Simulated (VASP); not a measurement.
# TiOs (R-3m) in VASP: further runs

Runs on TiOs. Level: PBEsol. Tasks: single point.

Program: VASP 6.6.1. These are calculated values, not measurements. Logs are shortened: lines on timing, memory, paths and dates and some standing lists are left out, and cuts for length are marked.

## 1. The cell of the first run

It takes space group R-3m (No. 166, trigonal). The conventional cell has a = 3.650 Å, b = 3.650 Å, c = 7.599 Å, α = 90.00°, β = 90.00°, γ = 120.00°. Within 3.3 Å of Ti (site symmetry -3m) lie 6 Os at 2.46 Å and 6 Ti at 3.29 Å. Os (site symmetry -3m) has 6 Ti at 2.46 Å and 6 Os at 3.29 Å within 3.3 Å.

## 2. Single point, PBEsol

INCAR reads:

```
PREC = Accurate
ENCUT = 520
EDIFF = 1E-6
ISMEAR = 0
SIGMA = 0.15
LREAL = F
LASPH = T
NELM = 100
ALGO = Fast
ISIF = 2
LWAVE = F
LCHARG = F
GGA = PS
NBANDS = 17
```

KPOINTS reads:

```
regular mesh
0
Gamma
  18 18 18
```

POSCAR reads:

```
TiOs
1.0
    3.1828405229      0.6021590178      0.6021590178
    0.6021590178      3.1828405229      0.6021590178
    0.6021590178      0.6021590178      3.1828405229
Ti Os
1 1
Direct
    0.5000000000      0.5000000000      0.5000000000
    0.0000000000      0.0000000000      0.0000000000
```

Potentials or basis: VASP PAW PBE potentials, release 64 (Ti_sv, Os).

Started as:

```bash
$ cat potpaw_PBE.64/Ti_sv/POTCAR potpaw_PBE.64/Os/POTCAR > POTCAR
$ mpirun -np 1 vasp_std > vasp.out
```

OUTCAR:

```text
PREC = Accurate
   ENCUT = 520
   EDIFF = 1E-6
   ISMEAR = 0
   LREAL = F
   LASPH = T
   NELM = 100
   ISIF = 2
   GGA = PS

 ion  position               nearest neighbor table
   1  0.500  0.500  0.500-   2 2.46   2 2.46   2 2.46   2 2.46   2 2.46   2 2.46
   2  0.000  0.000  0.000-   1 2.46   1 2.46   1 2.46   1 2.46   1 2.46   1 2.46

  LATTYP: Found a trigonal (rhomboedric) cell.
 ALAT       =     3.2947935838
 COS(alpha) =     0.3865030675

  Lattice vectors:

 A1 = (   3.1828405229,   0.6021590178,   0.6021590178)
 A2 = (   0.6021590178,   3.1828405229,   0.6021590178)
 A3 = (   0.6021590178,   0.6021590178,   3.1828405229)

Analysis of symmetry for initial positions (statically):
=====================================================================
 Subroutine PRICEL returns:
 Original cell was already a primitive cell.

 Routine SETGRP: Setting up the symmetry group for a
 trigonal (rhombohedral) supercell.

 Subroutine GETGRP returns: Found 12 space group operations
 (whereof 12 operations were pure point group operations)
 out of a pool of 12 trial point group operations.

The static configuration has the point symmetry D_3d.

Analysis of symmetry for dynamics (positions and initial velocities):
=====================================================================
 Subroutine PRICEL returns:
 Original cell was already a primitive cell.

 Routine SETGRP: Setting up the symmetry group for a
 trigonal (rhombohedral) supercell.

 Subroutine GETGRP returns: Found 12 space group operations
 (whereof 12 operations were pure point group operations)
 out of a pool of 12 trial point group operations.

The dynamic configuration has the point symmetry D_3d.

 Subroutine INISYM returns: Found 12 space group operations
 (whereof 12 operations are pure point group operations),
 and found     1 'primitive' translations

----------------------------------------------------------------------------------------

                                     Primitive cell

  volume of cell :      29.2181

  direct lattice vectors                    reciprocal lattice vectors
     3.182840523  0.602159018  0.602159018     0.334309017 -0.053185525 -0.053185525
     0.602159018  3.182840523  0.602159018    -0.053185525  0.334309017 -0.053185525
     0.602159018  0.602159018  3.182840523    -0.053185525 -0.053185525  0.334309017

  length of vectors
     3.294793584  3.294793584  3.294793584     0.342665900  0.342665900  0.342665900

  position of ions in fractional coordinates (direct lattice)
     0.500000000  0.500000000  0.500000000
     0.000000000  0.000000000  0.000000000

  ion indices of the primitive-cell ions
   primitive index   ion index
                 1           1
                 2           2

----------------------------------------------------------------------------------------

 KPOINTS: regular mesh

Automatic generation of k-mesh.
 Grid dimensions read from file:
 generate k-points for:   18   18   18

 Generating k-lattice:

  Cartesian coordinates                     Fractional coordinates (reciprocal lattice)
     0.018572723 -0.002954751 -0.002954751     0.055555556 -0.000000000 -0.000000000
    -0.002954751  0.018572723 -0.002954751    -0.000000000  0.055555556 -0.000000000
    -0.002954751 -0.002954751  0.018572723    -0.000000000 -0.000000000  0.055555556

  Length of vectors
     0.019036994  0.019036994  0.019036994

  Shift w.r.t. Gamma in fractional coordinates (k-lattice)
     0.000000000  0.000000000  0.000000000

 Subroutine IBZKPT returns following result:
 ===========================================

 Found    580 irreducible k-points:

 Following reciprocal coordinates:
            Coordinates               Weight
  0.000000  0.000000  0.000000      1.000000
  0.055556 -0.000000 -0.000000      6.000000
  0.111111 -0.000000 -0.000000      6.000000
  0.166667  0.000000  0.000000      6.000000
  0.222222 -0.000000 -0.000000      6.000000
  0.277778 -0.000000 -0.000000      6.000000
[... 16 lines left out ...]
 -0.277778  0.055556  0.000000     12.000000
 -0.222222  0.055556  0.000000     12.000000
 [... further k-points ...]
   k-points           NKPTS =    580   k-points in BZ     NKDIM =    580   number of bands    NBANDS=     17
   number of dos      NEDOS =    301   number of ions     NIONS =      2
   total plane-waves  NPLWV =  21952
   dimension x,y,z NGX =    28 NGY =   28 NGZ =   28
   dimension x,y,z NGXF=    56 NGYF=   56 NGZF=   56
   ions per type =               1   1
   NGX,Y,Z   is equivalent  to a cutoff of  14.13, 14.13, 14.13 a.u.
   NGXF,Y,Z  is equivalent  to a cutoff of  28.26, 28.26, 28.26 a.u.
 SYSTEM =  unknown system
   PREC   = accura    normal or accurate (medium, high low for compatibility)
   ISTART =      0    job   : 0-new  1-cont  2-samecut
   ICHARG =      2    charge: 1-file 2-atom 10-const
   ISPIN  =      1    spin polarized calculation?
   LNONCOLLINEAR =      F non collinear calculations
   LSORBIT =      F    spin-orbit coupling
   LASPH  =      T    aspherical Exc in radial PAW
   ENCUT  =  520.0 eV  38.22 Ry    6.18 a.u.   6.13  6.13  6.13*2*pi/ulx,y,z
   NELM   =    100;   NELMIN=  2; NELMDL= -5     # of ELM steps
   EDIFF  = 0.1E-05   stopping-criterion for ELM
   LREAL  =      F    real-space projection
   EDIFFG = 0.1E-04   stopping-criterion for IOM
   NSW    =      0    number of steps for IOM
   IBRION =     -1    ionic relax: 0-MD 1-quasi-New 2-CG
   NFREE  =      0    steps in history (QN), initial steepest desc. (CG)
   ISIF   =      2    stress and relaxation
   ISYM   =      2    0-nonsym 1-usesym 2-fastsym
   POTIM  = 0.5000    time-step for ionic-motion
   TEBEG  =    0.0;   TEEND  =   0.0 temperature during run
   PSTRESS=    0.0 pullay stress
   NELECT =      20.0000    total number of electrons
   NUPDOWN=      -1.0000    fix difference up-down
   EMIN   =  10.00;   EMAX   =-10.00  energy-range for DOS
   EFERMI =   0.00;   METHOD = LEGACY
   ISMEAR =     0;   SIGMA  =   0.15  broadening in eV -4-tet -1-fermi 0-gaus
   EFERMI_NEDOS =   21; number of points for ismear=-14 and -15
   IALGO  =     68    algorithm
   IMIX   =      4    mixing-type and parameters
     AMIX     =   0.40;   BMIX     =  1.00
     AMIX_MAG =   1.60;   BMIX_MAG =  1.00
  volume/ion in A,a.u.               =      14.61        98.59
  Fermi-wavevector in a.u.,A,eV,Ry     =   1.442782  2.726463 28.322167  2.081621
  Thomas-Fermi vector in A             =   2.561264
   LORBIT       =      0    0 simple, 1 ext, 2 COOP (PROOUT), +10 PAW based schemes
   GGA     = PS    functional components
   LHFCALC =     F    Hartree Fock is set to
   AEXX    =    0.0000 exact exchange contribution
   IVDW    =     0    specifies the selected vdW correction
   LEPSILON=     F    determine dielectric tensor
   LRPA    =     F    only Hartree local field effects (RPA)
 non-spin polarized calculation
 RMM-DIIS sequential band-by-band and
 Gauss-broadening in eV      SIGMA  =   0.15
  energy-cutoff  :      520.00
  volume of cell :       29.22
 maximum number of plane-waves:       798
 NGX is ok and might be reduce to    28
   NGX = 13   NGY = 13   NGZ = 13

 number of electron      19.9999999 magnetization

 Free energy of the ion-electron system (eV)
  ---------------------------------------------------
  ext. energy  EPLUGINS =         0.00000000
  ---------------------------------------------------
  free energy    TOTEN  =       -19.72957156 eV

  energy without entropy =      -19.71012982  energy(sigma->0) =      -19.71985069

 E-fermi :   9.1950     XC(G=0): -13.1046

 val. band max:        9.1944190397   @ k =  -0.2778  -0.4444   0.1667
 cond. band min:       9.1961535601   @ k =   0.4444   0.3333   0.1111
 fundamental gap:      0.0017345203
 Fermi energy:         9.1949938741

 k-point     1 :       0.0000    0.0000    0.0000
  band No.  band energies     occupation
      1     -47.3267      2.00000
      2     -23.6688      2.00000
      3     -23.6688      2.00000
      4     -23.6600      2.00000
      5       0.8973      2.00000
      6       4.5197      2.00000
[... 9 lines left out ...]
     16      17.8141      0.00000
     17      21.5416      0.00000

 k-point     2 :       0.0556   -0.0000   -0.0000
  band No.  band energies     occupation
      1     -47.3259      2.00000
      2     -23.6736      2.00000
      3     -23.6706      2.00000
      4     -23.6624      2.00000
      5       0.9738      2.00000
      6       4.5424      2.00000
[... 9 lines left out ...]
     16      17.9349      0.00000
     17      21.5383      0.00000

 k-point     3 :       0.1111   -0.0000   -0.0000
  band No.  band energies     occupation
      1     -47.3234      2.00000
      2     -23.6891      2.00000
      3     -23.6758      2.00000
      4     -23.6675      2.00000
      5       1.1999      2.00000
      6       4.6054      2.00000
[... 9 lines left out ...]
     16      18.2192      0.00000
     17      20.4210      0.00000

 k-point     4 :       0.1667    0.0000    0.0000
  band No.  band energies     occupation
      1     -47.3196      2.00000
      2     -23.7138      2.00000
      3     -23.6837      2.00000
      4     -23.6742      2.00000
      5       1.5645      2.00000
      6       4.6987      2.00000
[... 9 lines left out ...]
     16      18.1903      0.00000
     17      19.7758      0.00000
[... 343 lines left out ...]
      1     -47.3041      2.00000
      2     -23.8100      2.00000
      3     -23.7141      2.00000
      4     -23.7053      2.00000
      5       3.3673      2.00000
      6       5.2153      2.00000
[... 9 lines left out ...]
     16      14.4570      0.00000
     17      21.8065      0.00000

 k-point    23 :      -0.2778    0.0556    0.0000
  band No.  band energies     occupation
      1     -47.3085      2.00000
      2     -23.7821      2.00000
      3     -23.7045      2.00000
      4     -23.6986      2.00000
      5       2.8176      2.00000
      6       4.9636      2.00000
[... 9 lines left out ...]
     16      15.6931      0.00000
     17      21.0489      0.00000

 k-point    24 :      -0.2222    0.0556    0.0000
  band No.  band energies     occupation
      1     -47.3132      2.00000
      2     -23.7517      2.00000
      3     -23.6944      2.00000
      4     -23.6903      2.00000
      5       2.2523      2.00000
      6       4.7840      2.00000
[... 9 lines left out ...]
     16      17.0033      0.00000
     17      20.3022      0.00000

 [... further k-points ...]

------------------------ aborting loop because EDIFF is reached ----------------------------------------

  FORCE on cell =-STRESS in cart. coord.  units (eV):
  Direction    XX          YY          ZZ          XY          YZ          ZX
  --------------------------------------------------------------------------------------
  -------------------------------------------------------------------------------------
  Total        3.9312032      3.9312032      3.9312032     -1.9696281     -1.9696281     -1.9696281
  in kB      215.5678178    215.5678178    215.5678178   -108.0047003   -108.0047003   -108.0047003
  external PRESSURE =     215.5678178 kB  Pullay stress =       0.0000000 kB

 VOLUME and BASIS-vectors are now :
 -----------------------------------------------------------------------------
  energy-cutoff  :      520.00
  volume of cell :       29.22
      direct lattice vectors                 reciprocal lattice vectors
     3.182840523  0.602159018  0.602159018     0.334309017 -0.053185525 -0.053185525
     0.602159018  3.182840523  0.602159018    -0.053185525  0.334309017 -0.053185525
     0.602159018  0.602159018  3.182840523    -0.053185525 -0.053185525  0.334309017

 POSITION                                       TOTAL-FORCE (eV/Angst)
 -----------------------------------------------------------------------------------
      2.19358      2.19358      2.19358        -0.000000     -0.000000     -0.000000
      0.00000      0.00000      0.00000         0.000000      0.000000      0.000000
 -----------------------------------------------------------------------------------
    total drift:                                0.000000      0.000000      0.000000

  FREE ENERGIE OF THE ION-ELECTRON SYSTEM (eV)
  ---------------------------------------------------
  free  energy   TOTEN  =       -19.7295715629 eV

  energy  without entropy=      -19.7101298171  energy(sigma->0) =      -19.71985069
```

It took 4.3 min on 1 thread of Intel Xeon 6975P-C (Granite Rapids), shared host; peak memory 0.43 GiB.

Results:

```
Free energy            : -19.7296 eV
Pressure               : 21.6 GPa
Band gap on the k mesh : zero (bands 10 and 11 overlap by 0.70 eV)
```

Caveat: the cell stands under pressure; the PAW data sets were made with another functional, which shifts forces and pressure a little; spin-orbit coupling is left out, which moves the levels of the heavy elements.

## 3. Single point, PBEsol

INCAR reads:

```
SYSTEM = TiOs
PREC = Accurate
ENCUT = 520
EDIFF = 1E-6
ISMEAR = 0
SIGMA = 0.15
LREAL = .False.
LASPH = .True.
NELM = 100
ALGO = Fast
ISIF = 2
LWAVE = .False.
LCHARG = .True.
GGA = PS
LELF = .True.
LVHAR = .True.
NBANDS = 17
```

KPOINTS reads:

```
Automatic mesh
0
Gamma
  18 18 18
  0 0 0
```

POSCAR reads:

```
TiOs
1.0
    3.0817880440     -0.0736263355     -0.0736263355
   -0.0736263355      3.0817880440     -0.0736263355
   -0.0736263355     -0.0736263355      3.0817880440
Ti Os
1 1
Direct
    0.5000000000      0.5000000000      0.5000000000
    0.0000000000      0.0000000000      0.0000000000
```

Potentials or basis: VASP PAW PBE potentials, release 64 (Ti_sv, Os).

Started as:

```bash
$ cat potpaw_PBE.64/Ti_sv/POTCAR potpaw_PBE.64/Os/POTCAR > POTCAR
$ mpirun -np 1 vasp_std > vasp.out
```

Run time: 2.7 min. Hardware: 1 thread of Intel Xeon 6975P-C (Granite Rapids), shared host; peak memory 0.39 GiB.

Results (log left out):

```
Free energy            : -21.9358 eV
Pressure               : -3.6 GPa
Band gap on the k mesh : zero (bands 10 and 11 overlap by 1.58 eV)
```

Stress tensor (GPa, compression positive):
```
-3.62  6.53  6.53
 6.53 -3.62  6.53
 6.53  6.53 -3.62
```

Levels at points of the mesh, in eV from the Fermi level:
```csv
k point,band 7,band 8,band 9,band 10,band 11,band 12,band 13,band 14
"(0.00, 0.00, 0.00)",-5.31,-2.02,-1.12,-1.12,1.94,1.94,3.35,3.35
"(0.50, 0.00, 0.00)",-3.43,-1.66,-1.62,-0.90,-0.16,0.63,0.69,1.91
"(0.50, 0.50, 0.00)",-3.36,-3.09,0.50,1.08,1.11,1.33,2.23,2.95
"(0.50, 0.50, 0.50)",-3.41,-1.72,-1.72,-1.26,1.25,1.25,2.96,2.96
```

Caveat: the cell stands under tension; the PAW data sets were made with another functional, which shifts forces and pressure a little; spin-orbit coupling is left out, which moves the levels of the heavy elements.

## 4. Single point, PBEsol

INCAR reads:

```
SYSTEM = TiOs
PREC = Accurate ; ENCUT = 520
EDIFF = 1E-6 ; ISMEAR = 0
SIGMA = 0.15 ; LREAL = .FALSE.
LASPH = .TRUE. ; NELM = 80
ALGO = Fast ; ISIF = 2
LWAVE = .FALSE. ; LCHARG = .FALSE.
GGA = PS ; NBANDS = 17
```

KPOINTS reads:

```
regular mesh
0
G
  18 18 18
  0 0 0
```

POSCAR reads:

```
TiOs
1.0
    3.0820446524      0.0800531079      0.0800531079
    0.0800531079      3.0820446524      0.0800531079
    0.0800531079      0.0800531079      3.0820446524
Ti Os
1 1
Direct
    0.5000000000      0.5000000000      0.5000000000
    0.0000000000      0.0000000000      0.0000000000
```

Started as:

```bash
$ cat potpaw_PBE.64/Ti_sv/POTCAR potpaw_PBE.64/Os/POTCAR > POTCAR
$ mpirun -np 1 vasp_std > vasp.out
```

Wall time 2.5 min (1 thread of Intel Xeon 6975P-C (Granite Rapids), shared host); peak memory 0.39 GiB.

It converged, with:

- Free energy: -21.9390 eV
- Pressure: -3.7 GPa
- Band gap on the k mesh: zero (bands 10 and 11 overlap by 1.68 eV)

Stress tensor (GPa, compression positive):
```
-3.67 -5.48 -5.48
-5.48 -3.67 -5.48
-5.48 -5.48 -3.67
```

Levels at points of the mesh, in eV from the Fermi level:
| k point | band 8 | band 9 | band 10 | band 11 | band 12 | band 13 |
| --- | --- | --- | --- | --- | --- | --- |
| (0.00, 0.00, 0.00) | -1.76 | -1.76 | -0.72 | 1.93 | 1.93 | 2.95 |
| (0.50, 0.00, 0.00) | -1.67 | -1.61 | -0.90 | -0.17 | 0.63 | 0.69 |
| (0.50, 0.50, 0.00) | -3.14 | 0.50 | 1.10 | 1.12 | 1.33 | 2.21 |
| (0.50, 0.50, 0.50) | -1.87 | -1.42 | -1.42 | 1.25 | 1.25 | 2.95 |

Caveat: the cell stands under tension; the PAW data sets were made with another functional, which shifts forces and pressure a little; spin-orbit coupling is left out, which moves the levels of the heavy elements.

## 5. The runs side by side

| cell | gap on the mesh (eV) | pressure (GPa) |
| --- | --- | --- |
| a = 3.295 Å, angles 67.3°, 2 atoms | none | 21.6 |
| a = 3.084 Å, angles 92.7°, 2 atoms | none | -3.6 |
| a = 3.084 Å, angles 87.0°, 2 atoms | none | -3.7 |

Alike in all rows: task single point; level PBEsol; potentials or basis VASP PAW PBE potentials, release 64 (Ti_sv, Os); no spin polarisation; k mesh 18 × 18 × 18; cutoff (eV) 520; smearing gaussian 0.15 eV.

Caveats: the PAW data sets were made with another functional, which shifts forces and pressure a little; spin-orbit coupling is left out, which moves the levels of the heavy elements; the cell stands under tension (at least some runs); the cell stands under pressure (at least some runs).

Absolute energies hang on the potentials; compare differences alone.
